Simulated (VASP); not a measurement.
# AlN: quasiparticle gap under strain, part 2 of 5

Wanted: the deformation potential of the gap of AlN, from G0W0. The cell is of the wurtzite type, one of the forms listed for this formula. The start is a cell from a database of measured crystal structures.

VASP 6.6.1, plane waves and PAW; the level of theory is named at each step.

So far. Step 2 (Relaxation): At PBE, with these data sets, the largest force is down to 7.5e-4 eV/Å.

The database entry behind the starting cell differs from later determinations by our own check (inner coordinate u about 0.002 short), so it need not match the best structure at ambient conditions.

**3. Ground state**

This step: PBE; plane waves and PAW (Al_GW, N_GW) (VASP 6.6.1).

The orbitals come from a self-consistent PBE run with a tight EDIFF and a narrow smearing. KPOINTS_OPT adds the bands along a path, which shows whether the mesh holds the band edges.

INCAR reads:

```
SYSTEM = AlN
PREC = Accurate
ENCUT = 450
EDIFF = 1E-08
NELM = 100
ISMEAR = 0
SIGMA = 0.01
LREAL = .FALSE.
ALGO = Normal
GGA = PE
NBANDS = 14
LORBIT = 11
LWAVE = .TRUE.
LCHARG = .FALSE.
KPAR = 8
```

POSCAR reads:

```
AlN
1.0
    3.1130000000      0.0000000000      0.0000000000
   -1.5565000000      2.6959370820      0.0000000000
    0.0000000000      0.0000000000      4.9810000000
Al N
2 2
Direct
    0.6666666667      0.3333333333      0.4990015937
    0.3333333333      0.6666666667      0.9990015937
    0.6666666667      0.3333333333      0.8809984063
    0.3333333333      0.6666666667      0.3809984063
```

KPOINTS reads:

```
Automatic mesh
0
Gamma
6 6 4
0 0 0
```

KPOINTS_OPT reads:

```
Line mode
12
Line-mode
Reciprocal
  0.00000000   0.00000000   0.00000000 GAMMA
  0.50000000   0.00000000   0.00000000 M

  0.50000000   0.00000000   0.00000000 M
  0.33333333   0.33333333   0.00000000 K

  0.33333333   0.33333333   0.00000000 K
  0.00000000   0.00000000   0.00000000 GAMMA

  0.00000000   0.00000000   0.00000000 GAMMA
  0.00000000   0.00000000   0.50000000 A

  0.00000000   0.00000000   0.50000000 A
  0.50000000   0.00000000   0.50000000 L

  0.50000000   0.00000000   0.50000000 L
  0.33333333   0.33333333   0.50000000 H

  0.33333333   0.33333333   0.50000000 H
  0.00000000   0.00000000   0.50000000 A

  0.50000000   0.00000000   0.50000000 L
  0.50000000   0.00000000   0.00000000 M

  0.33333333   0.33333333   0.00000000 K
  0.33333333   0.33333333   0.50000000 H
```

The projector-augmented-wave data sets are Al_GW and N_GW (PBE family, release 64).

On the command line:

```sh
> mpirun -np 8 vasp_std
```

Output:

```text
[banner, memory and clock lines left out]
running    8 mpi-ranks, on    1 nodes
 distrk:  each k-point on    1 cores,    8 groups
 distr:  one band on    1 cores,    1 groups

 POSCAR found type information on POSCAR AlN
 POSCAR found :  2 types and       4 ions
 [... a notice as in an earlier step ...]

 LDA part: xc-table for (Slater+PW92), standard interpolation
 POSCAR, INCAR and KPOINTS ok, starting setup
 FFT: planning ... GRIDC
 FFT: planning ... GRID_SOFT
 FFT: planning ... GRID
 WAVECAR not read
 entering main loop
       N       E                     dE             d eps       ncg     rms          rms(c)
DAV:   1     0.532287723508E+02    0.53229E+02   -0.67516E+03   588   0.920E+02
DAV:   2    -0.303211684489E+02   -0.83550E+02   -0.75666E+02   898   0.249E+02
DAV:   3    -0.344660490327E+02   -0.41449E+01   -0.41126E+01   822   0.494E+01
DAV:   4    -0.345202133312E+02   -0.54164E-01   -0.54150E-01   690   0.756E+00
DAV:   5    -0.345217075513E+02   -0.14942E-02   -0.14940E-02   822   0.107E+00    0.121E+01
DAV:   6    -0.298264733249E+02    0.46952E+01   -0.13127E+01   880   0.355E+01    0.301E+00
DAV:   7    -0.298282043737E+02   -0.17310E-02   -0.61396E-01   678   0.530E+00    0.210E+00
DAV:   8    -0.298226577106E+02    0.55467E-02   -0.88486E-02   666   0.494E+00    0.586E-01
DAV:   9    -0.298162863699E+02    0.63713E-02   -0.28208E-02   946   0.190E+00    0.123E-01
DAV:  10    -0.298165078926E+02   -0.22152E-03   -0.16906E-03   684   0.316E-01    0.770E-02
DAV:  11    -0.298164427005E+02    0.65192E-04   -0.30408E-04   968   0.189E-01    0.114E-02
DAV:  12    -0.298164448677E+02   -0.21672E-05   -0.59574E-06   696   0.205E-02    0.740E-03
DAV:  13    -0.298164437051E+02    0.11627E-05   -0.70026E-06   958   0.264E-02    0.162E-03
DAV:  14    -0.298164436970E+02    0.80696E-08   -0.25789E-07   726   0.516E-03    0.543E-04
DAV:  15    -0.298164437105E+02   -0.13513E-07   -0.90627E-09   612   0.972E-04    0.285E-04
DAV:  16    -0.298164437171E+02   -0.66215E-08   -0.49467E-09   468   0.550E-04
   1 F= -.29816444E+02 E0= -.29816444E+02  d E =-.718483E-12
 Start KPOINTS_OPT (optional k-point list driver)
k-point batch [1-21\108]
       N       E                     dE             ncg
DAV:   1     0.160194871251E+04   -0.75939E+04      588
DAV:   2     0.444884778748E+02   -0.15575E+04      892
DAV:   3    -0.307639609829E+02   -0.75252E+02      816
DAV:   4    -0.319811483358E+02   -0.12172E+01      732
DAV:   5    -0.320205232077E+02   -0.39375E-01      810
DAV:   6    -0.320225534263E+02   -0.20302E-02      760
DAV:   7    -0.320226463172E+02   -0.92891E-04      820
DAV:   8    -0.320226512962E+02   -0.49790E-05      810
DAV:   9    -0.320226514824E+02   -0.18621E-06      736
DAV:  10    -0.320226514940E+02   -0.11589E-07      606
DAV:  11    -0.320226514951E+02   -0.11146E-08      666
[...]
k-point batch [106-108\108]
       N       E                     dE             ncg
DAV:   1     0.115884034346E+05   -0.17930E+04       84
DAV:   2     0.113759868120E+05   -0.21242E+03      124
DAV:   3     0.113656238294E+05   -0.10363E+02      120
DAV:   4     0.113654642820E+05   -0.15955E+00      108
DAV:   5     0.113654595256E+05   -0.47564E-02      120
DAV:   6     0.113654593179E+05   -0.20770E-03      108
DAV:   7     0.113654593069E+05   -0.11022E-04      120
DAV:   8     0.113654593062E+05   -0.63650E-06      102
DAV:   9     0.113654593062E+05   -0.39530E-07      120
DAV:  10     0.113654593062E+05   -0.21264E-08       86
 writing wavefunctions
```

Run time: 5.4 s. Hardware: 8 MPI ranks of Intel Xeon 6975P-C (Granite Rapids), shared host; peak memory 1.3 GiB; 31 s of CPU time.

Parts of OUTCAR (step 3):

```text
 Found     21 irreducible k-points:

   k-points           NKPTS =     21   k-points in BZ     NKDIM =     21   number of bands    NBANDS=     14

   dimension x,y,z NGX =    24 NGY =   24 NGZ =   36
   dimension x,y,z NGXF=    48 NGYF=   48 NGZF=   72

   ENCUT  =  450.0 eV  33.07 Ry    5.75 a.u.   5.38  5.38  8.62*2*pi/ulx,y,z

   NELECT =      16.0000    total number of electrons

 E-fermi :   5.1808

 k-point     1 :       0.0000    0.0000    0.0000
  band No.  band energies     occupation
    ...
      4       4.2569      2.00000
      5       4.2569      2.00000
      6       4.9122      2.00000
      7       4.9122      2.00000
      8       5.1386      2.00000
      9       9.3233      0.00000
     10      11.7716      0.00000
     11      15.7406      0.00000
     12      16.2613      0.00000
     13      16.2613      0.00000
    ...

 k-point     2 :       0.1667    0.0000    0.0000
  band No.  band energies     occupation
    ...
      4       2.8429      2.00000
      5       3.6257      2.00000
      6       3.8678      2.00000
      7       4.8318      2.00000
      8       4.9639      2.00000
      9      10.5988      0.00000
     10      12.8311      0.00000
     11      14.3150      0.00000
     12      14.8912      0.00000
     13      17.2017      0.00000
    ...

  Total        0.3111944      0.3111944      0.3642461      0.0000000      0.0000000      0.0000000
  in kB       11.9271572     11.9271572     13.9604712      0.0000000      0.0000000      0.0000000
  external PRESSURE =      12.6049285 kB  Pullay stress =       0.0000000 kB

  energy-cutoff  :      450.00
  volume of cell :       41.80
      direct lattice vectors                 reciprocal lattice vectors
     3.113000000  0.000000000  0.000000000     0.321233537  0.185464269  0.000000000
    -1.556500000  2.695937082  0.000000000     0.000000000  0.370928538  0.000000000
     0.000000000  0.000000000  4.981000000     0.000000000  0.000000000  0.200762899

 POSITION                                       TOTAL-FORCE (eV/Angst)
 -----------------------------------------------------------------------------------
      1.55650      0.89865      2.48553         0.000000      0.000000     -0.001284
     -0.00000      1.79729      4.97603        -0.000000     -0.000000     -0.001284
      1.55650      0.89865      4.38825         0.000000     -0.000000      0.001284
     -0.00000      1.79729      1.89775        -0.000000      0.000000      0.001284
 -----------------------------------------------------------------------------------
    total drift:                               -0.000000      0.000000     -0.000191

  FREE ENERGIE OF THE ION-ELECTRON SYSTEM (eV)
  ---------------------------------------------------
  free  energy   TOTEN  =       -29.8164437171 eV

  energy  without entropy=      -29.8164437171  energy(sigma->0) =      -29.81644372

 total charge
# of ion       s       p       d       tot
------------------------------------------
    1        0.435   0.551   0.215   1.201
    2        0.435   0.551   0.215   1.201
    3        1.192   2.571   0.000   3.763
    4        1.192   2.571   0.000   3.763
--------------------------------------------------
tot          3.255   6.244   0.430   9.929

[... 3 parts as in an earlier step ...]

[... 7 further parts left out ...]
```

This step gave:

* free energy (TOTEN): -29.82 eV
* Fermi energy: 5.181 eV
* pressure: 1.260 GPa
* least gap on mesh and path: 4.185 eV
* least direct gap on mesh and path: 4.185 eV

The highest empty bands on the path are converged less tightly, to about 0.1 eV. The electronic bands at the labelled points (eV, zero at the valence-band top; v1 is the highest filled band, c1 the lowest empty one):

| point | v4 | v3 | v2 | v1 | c1 | c2 | c3 | c4 |
| --- | --- | --- | --- | --- | --- | --- | --- | --- |
| Γ | -0.88 | -0.23 | -0.23 | 0.00 | 4.18 | 6.63 | 10.60 | 11.12 |
| 0.55 of the way | -2.73 | -1.67 | -0.54 | -0.47 | 6.26 | 7.36 | 7.95 | 10.16 |
| M | -3.35 | -2.11 | -1.78 | -0.70 | 5.80 | 5.80 | 8.16 | 10.26 |
| 0.55 of the way | -3.14 | -3.05 | -1.90 | -1.66 | 5.46 | 7.31 | 8.93 | 10.01 |
| K | -3.80 | -2.46 | -2.39 | -2.39 | 5.05 | 8.34 | 9.65 | 9.65 |
| 0.55 of the way | -3.08 | -1.54 | -0.78 | -0.48 | 6.55 | 7.83 | 8.63 | 8.89 |
| Γ | -0.88 | -0.23 | -0.23 | 0.00 | 4.18 | 6.63 | 10.60 | 11.12 |
| 0.55 of the way | -0.77 | -0.77 | -0.34 | -0.34 | 5.28 | 6.76 | 10.22 | 11.10 |
| A | -0.56 | -0.56 | -0.56 | -0.56 | 6.44 | 6.44 | 10.31 | 10.31 |
| 0.55 of the way | -1.62 | -1.62 | -1.12 | -1.12 | 6.35 | 6.35 | 9.54 | 9.54 |
| L | -1.48 | -1.48 | -1.37 | -1.37 | 5.30 | 5.30 | 9.24 | 9.24 |
| 0.55 of the way | -2.91 | -2.91 | -0.92 | -0.92 | 6.27 | 6.27 | 9.08 | 9.08 |
| H | -3.87 | -3.87 | -0.80 | -0.80 | 7.41 | 7.41 | 7.81 | 7.81 |
| 0.55 of the way | -1.71 | -1.71 | -1.20 | -1.20 | 6.79 | 6.79 | 9.39 | 9.39 |
| A | -0.56 | -0.56 | -0.56 | -0.56 | 6.44 | 6.44 | 10.31 | 10.31 |
| jump to L | -1.48 | -1.48 | -1.37 | -1.37 | 5.30 | 5.30 | 9.24 | 9.24 |
| 0.55 of the way | -2.69 | -1.96 | -1.26 | -0.91 | 5.12 | 5.89 | 9.29 | 9.42 |
| M | -3.35 | -2.11 | -1.78 | -0.70 | 5.80 | 5.80 | 8.16 | 10.26 |
| jump to K | -3.80 | -2.46 | -2.39 | -2.39 | 5.05 | 8.34 | 9.65 | 9.65 |
| 0.45 of the way | -4.38 | -2.88 | -1.59 | -1.59 | 5.76 | 8.23 | 8.76 | 8.76 |
| H | -3.87 | -3.87 | -0.80 | -0.80 | 7.41 | 7.41 | 7.81 | 7.81 |

Of the projections kept (Al, N), the largest for each band there; the rest of the weight can lie on other orbitals:

```csv
point,v4,v3,v2,v1,c1,c2,c3,c4
Γ,N 0.80,N 0.85,N 0.85,N 0.86,N 0.72,Al 0.70,N 0.85,Al 0.99
M,N 0.67,N 0.75,N 0.74,N 0.82,Al 0.84,Al 0.55,Al 0.52,N 0.73
K,N 0.60,N 0.76,N 0.72,N 0.72,Al 0.96,N 0.73,N 0.63,N 0.63
Γ,N 0.80,N 0.85,N 0.85,N 0.86,N 0.72,Al 0.70,N 0.85,Al 0.99
A,N 0.83,N 0.83,N 0.83,N 0.83,N 0.67,N 0.67,Al 0.64,Al 0.64
L,N 0.78,N 0.78,N 0.79,N 0.79,Al 0.67,Al 0.67,Al 0.90,Al 0.90
```

The electronic bands as a text plot (rows in eV, shown from -6.0 to 7.8 only):

```
    7.5 |  +++     +    +   +                  +                +
    6.9 |++              +   +  ++  +++       + +   +++         +
    6.4 |    ++   +     + +   ++  ++   +     +   +++   ++      +
    5.8 |   +  ++++        +     +      +   +            ++++ +
    5.2 |  +       +++++    +   +        +++             +++ +
    4.6 | +                  +
    4.1 |+                    ++
    3.5 |
    2.9 |
    2.3 |
    1.8 |
    1.2 |
    0.6 |
    0.0 |***                ****
   -0.5 |*********       *****  *****         **      ***  **
   -1.1 |***  **  *     ** ******   ***** ****  *******  **    **
   -1.7 |  **** ****   * ** *    *   *******        **   **** *
   -2.3 |   *  ***  *****  **               *     **     *****
   -2.8 |    *    *** *   **      *              *         *  *
   -3.4 |   * * ****  ** **        ***       ** *     ***   *  *
   -4.0 |    ************         *   **       *    **      **  *
   -4.6 |     *      *** *       *             *  **       * ****
   -5.1 |   ** ** ***     **    *       **   ** **       **
   -5.7 |***     *          ****          ***            ****
         Γ      M    K        Γ   A       L    H       A|L M|K  H
```

The cell has a gap of 4.18 eV on mesh and path.

**4. Empty bands**

The next step needs empty bands that the ground-state run didn't converge, so the Hamiltonian is diagonalised exactly for NBANDS bands, in a single step. LOPTICS writes the k-derivatives of the orbitals (WAVEDER), which give the long-wavelength limit of the screening.

INCAR reads:

```
SYSTEM = AlN
PREC = Accurate
ENCUT = 450
ISMEAR = 0
SIGMA = 0.01
LREAL = .FALSE.
GGA = PE
NBANDS = 176
ALGO = Exact
NELM = 1
LWAVE = .TRUE.
LCHARG = .FALSE.
LOPTICS = .TRUE.
NEDOS = 1000
CSHIFT = 0.1
```

POSCAR is that of step 3.

KPOINTS is that of step 3.

On the command line:

```sh
> mpirun -np 8 vasp_std
```

Output:

```text
[banner, memory and clock lines left out]
running    8 mpi-ranks, on    1 nodes
 distrk:  each k-point on    8 cores,    1 groups
 distr:  one band on    1 cores,    8 groups

 POSCAR found type information on POSCAR AlN
 POSCAR found :  2 types and       4 ions
 [... a notice as in an earlier step ...]

 LDA part: xc-table for (Slater+PW92), standard interpolation
 found WAVECAR, reading the header
  number of bands has changed, file:    14 present:   176
  trying to continue reading WAVECAR, but it might fail
 POSCAR, INCAR and KPOINTS ok, starting setup
 FFT: planning ... GRIDC
 FFT: planning ... GRID_SOFT
 FFT: planning ... GRID
 reading WAVECAR
 random initialization beyond band           14
 the WAVECAR file was read successfully
 initial charge from wavefunction
 entering main loop
       N       E                     dE             d eps       ncg     rms          rms(c)
DIA:   1    -0.298164437186E+02   -0.29816E+02    0.00000E+00     0   0.000E+00
   1 F= -.29816444E+02 E0= -.29816444E+02  d E =-.525244E-17
 writing wavefunctions
 optical routines
 imaginary and real dielectric function
 recalculating local potential from charge density
 direction            1
 direction            2
 direction            3
```

Elapsed: 7 s, on 8 MPI ranks; peak memory 1.4 GiB.

From OUTCAR (step 4):

```text
 Found     21 irreducible k-points:

   k-points           NKPTS =     21   k-points in BZ     NKDIM =     21   number of bands    NBANDS=    176

   NELECT =      16.0000    total number of electrons

 E-fermi :   5.1931

 k-point     1 :       0.0000    0.0000    0.0000
  band No.  band energies     occupation
    ...
      4       4.2569      2.00000
      5       4.2569      2.00000
      6       4.9123      2.00000
      7       4.9123      2.00000
      8       5.1387      2.00000
      9       9.3234      0.00000
     10      11.7716      0.00000
     11      15.7407      0.00000
     12      16.2613      0.00000
     13      16.2613      0.00000
    ...

 k-point     2 :       0.1667    0.0000    0.0000
  band No.  band energies     occupation
    ...
      4       2.8429      2.00000
      5       3.6257      2.00000
      6       3.8678      2.00000
      7       4.8318      2.00000
      8       4.9639      2.00000
      9      10.5988      0.00000
     10      12.8311      0.00000
     11      14.3150      0.00000
     12      14.8912      0.00000
     13      17.2015      0.00000
    ...

  Total        0.3105277      0.3105277      0.3636047      0.0000000      0.0000000      0.0000000
  in kB       11.9016061     11.9016061     13.9358900      0.0000000      0.0000000      0.0000000
  external PRESSURE =      12.5797007 kB  Pullay stress =       0.0000000 kB

 POSITION                                       TOTAL-FORCE (eV/Angst)
 -----------------------------------------------------------------------------------
      1.55650      0.89865      2.48553         0.000000     -0.000000     -0.001286
     -0.00000      1.79729      4.97603        -0.000000      0.000000     -0.001286
      1.55650      0.89865      4.38825         0.000000      0.000000      0.001286
     -0.00000      1.79729      1.89775         0.000000     -0.000000      0.001286
 -----------------------------------------------------------------------------------
    total drift:                               -0.000000      0.000000     -0.000190

  FREE ENERGIE OF THE ION-ELECTRON SYSTEM (eV)
  ---------------------------------------------------
  free  energy   TOTEN  =       -29.8164437186 eV

  energy  without entropy=      -29.8164437186  energy(sigma->0) =      -29.81644372

 plasma frequency squared (from intraband transitions) (eV^2)
  --------------------------------------------------------------------------------------
       0.000      -0.000       0.000
       0.000       0.000       0.000
       0.000       0.000       0.000

[... 8 parts as in an earlier step ...]

[... 5 further parts left out ...]
```

The gap is read on the k-mesh alone, so it is an upper bound where the band edges lie off the mesh.

A gap read on the k-mesh alone can miss the band edges.

Numbers from this step:

```
gap on the k-mesh              : 4.185 eV
least direct gap on the k-mesh : 4.185 eV
```

WAVECAR now holds 176 bands for 16 electrons. Its independent-particle dielectric tensor has xx, yy, zz = 4.6, 4.6, 4.8 on this mesh, which isn't tested for convergence in mesh or bands and lacks local fields.

(Continued in part 3 of 5.)

[Lines on the potential files, build, host, timing and source positions are cut from VASP's logs without a mark.]

[Logs are printed without paths, hosts, clocks, repeated set-up lines and the standing remarks that a program may print on its own settings, such as how far it seeks lower states.]

[Hosts, paths, dates, database ids (printed as entryN), source tags and the programs' standing remarks are cut or masked in the printed files.]

[Pressures printed for these runs are not shown converged in the cutoff: they can be off by several GPa and have the wrong sign.]

[In band tables of VASP the shares of atoms and orbitals are scaled to a sum of 1 inside the atoms' spheres.]
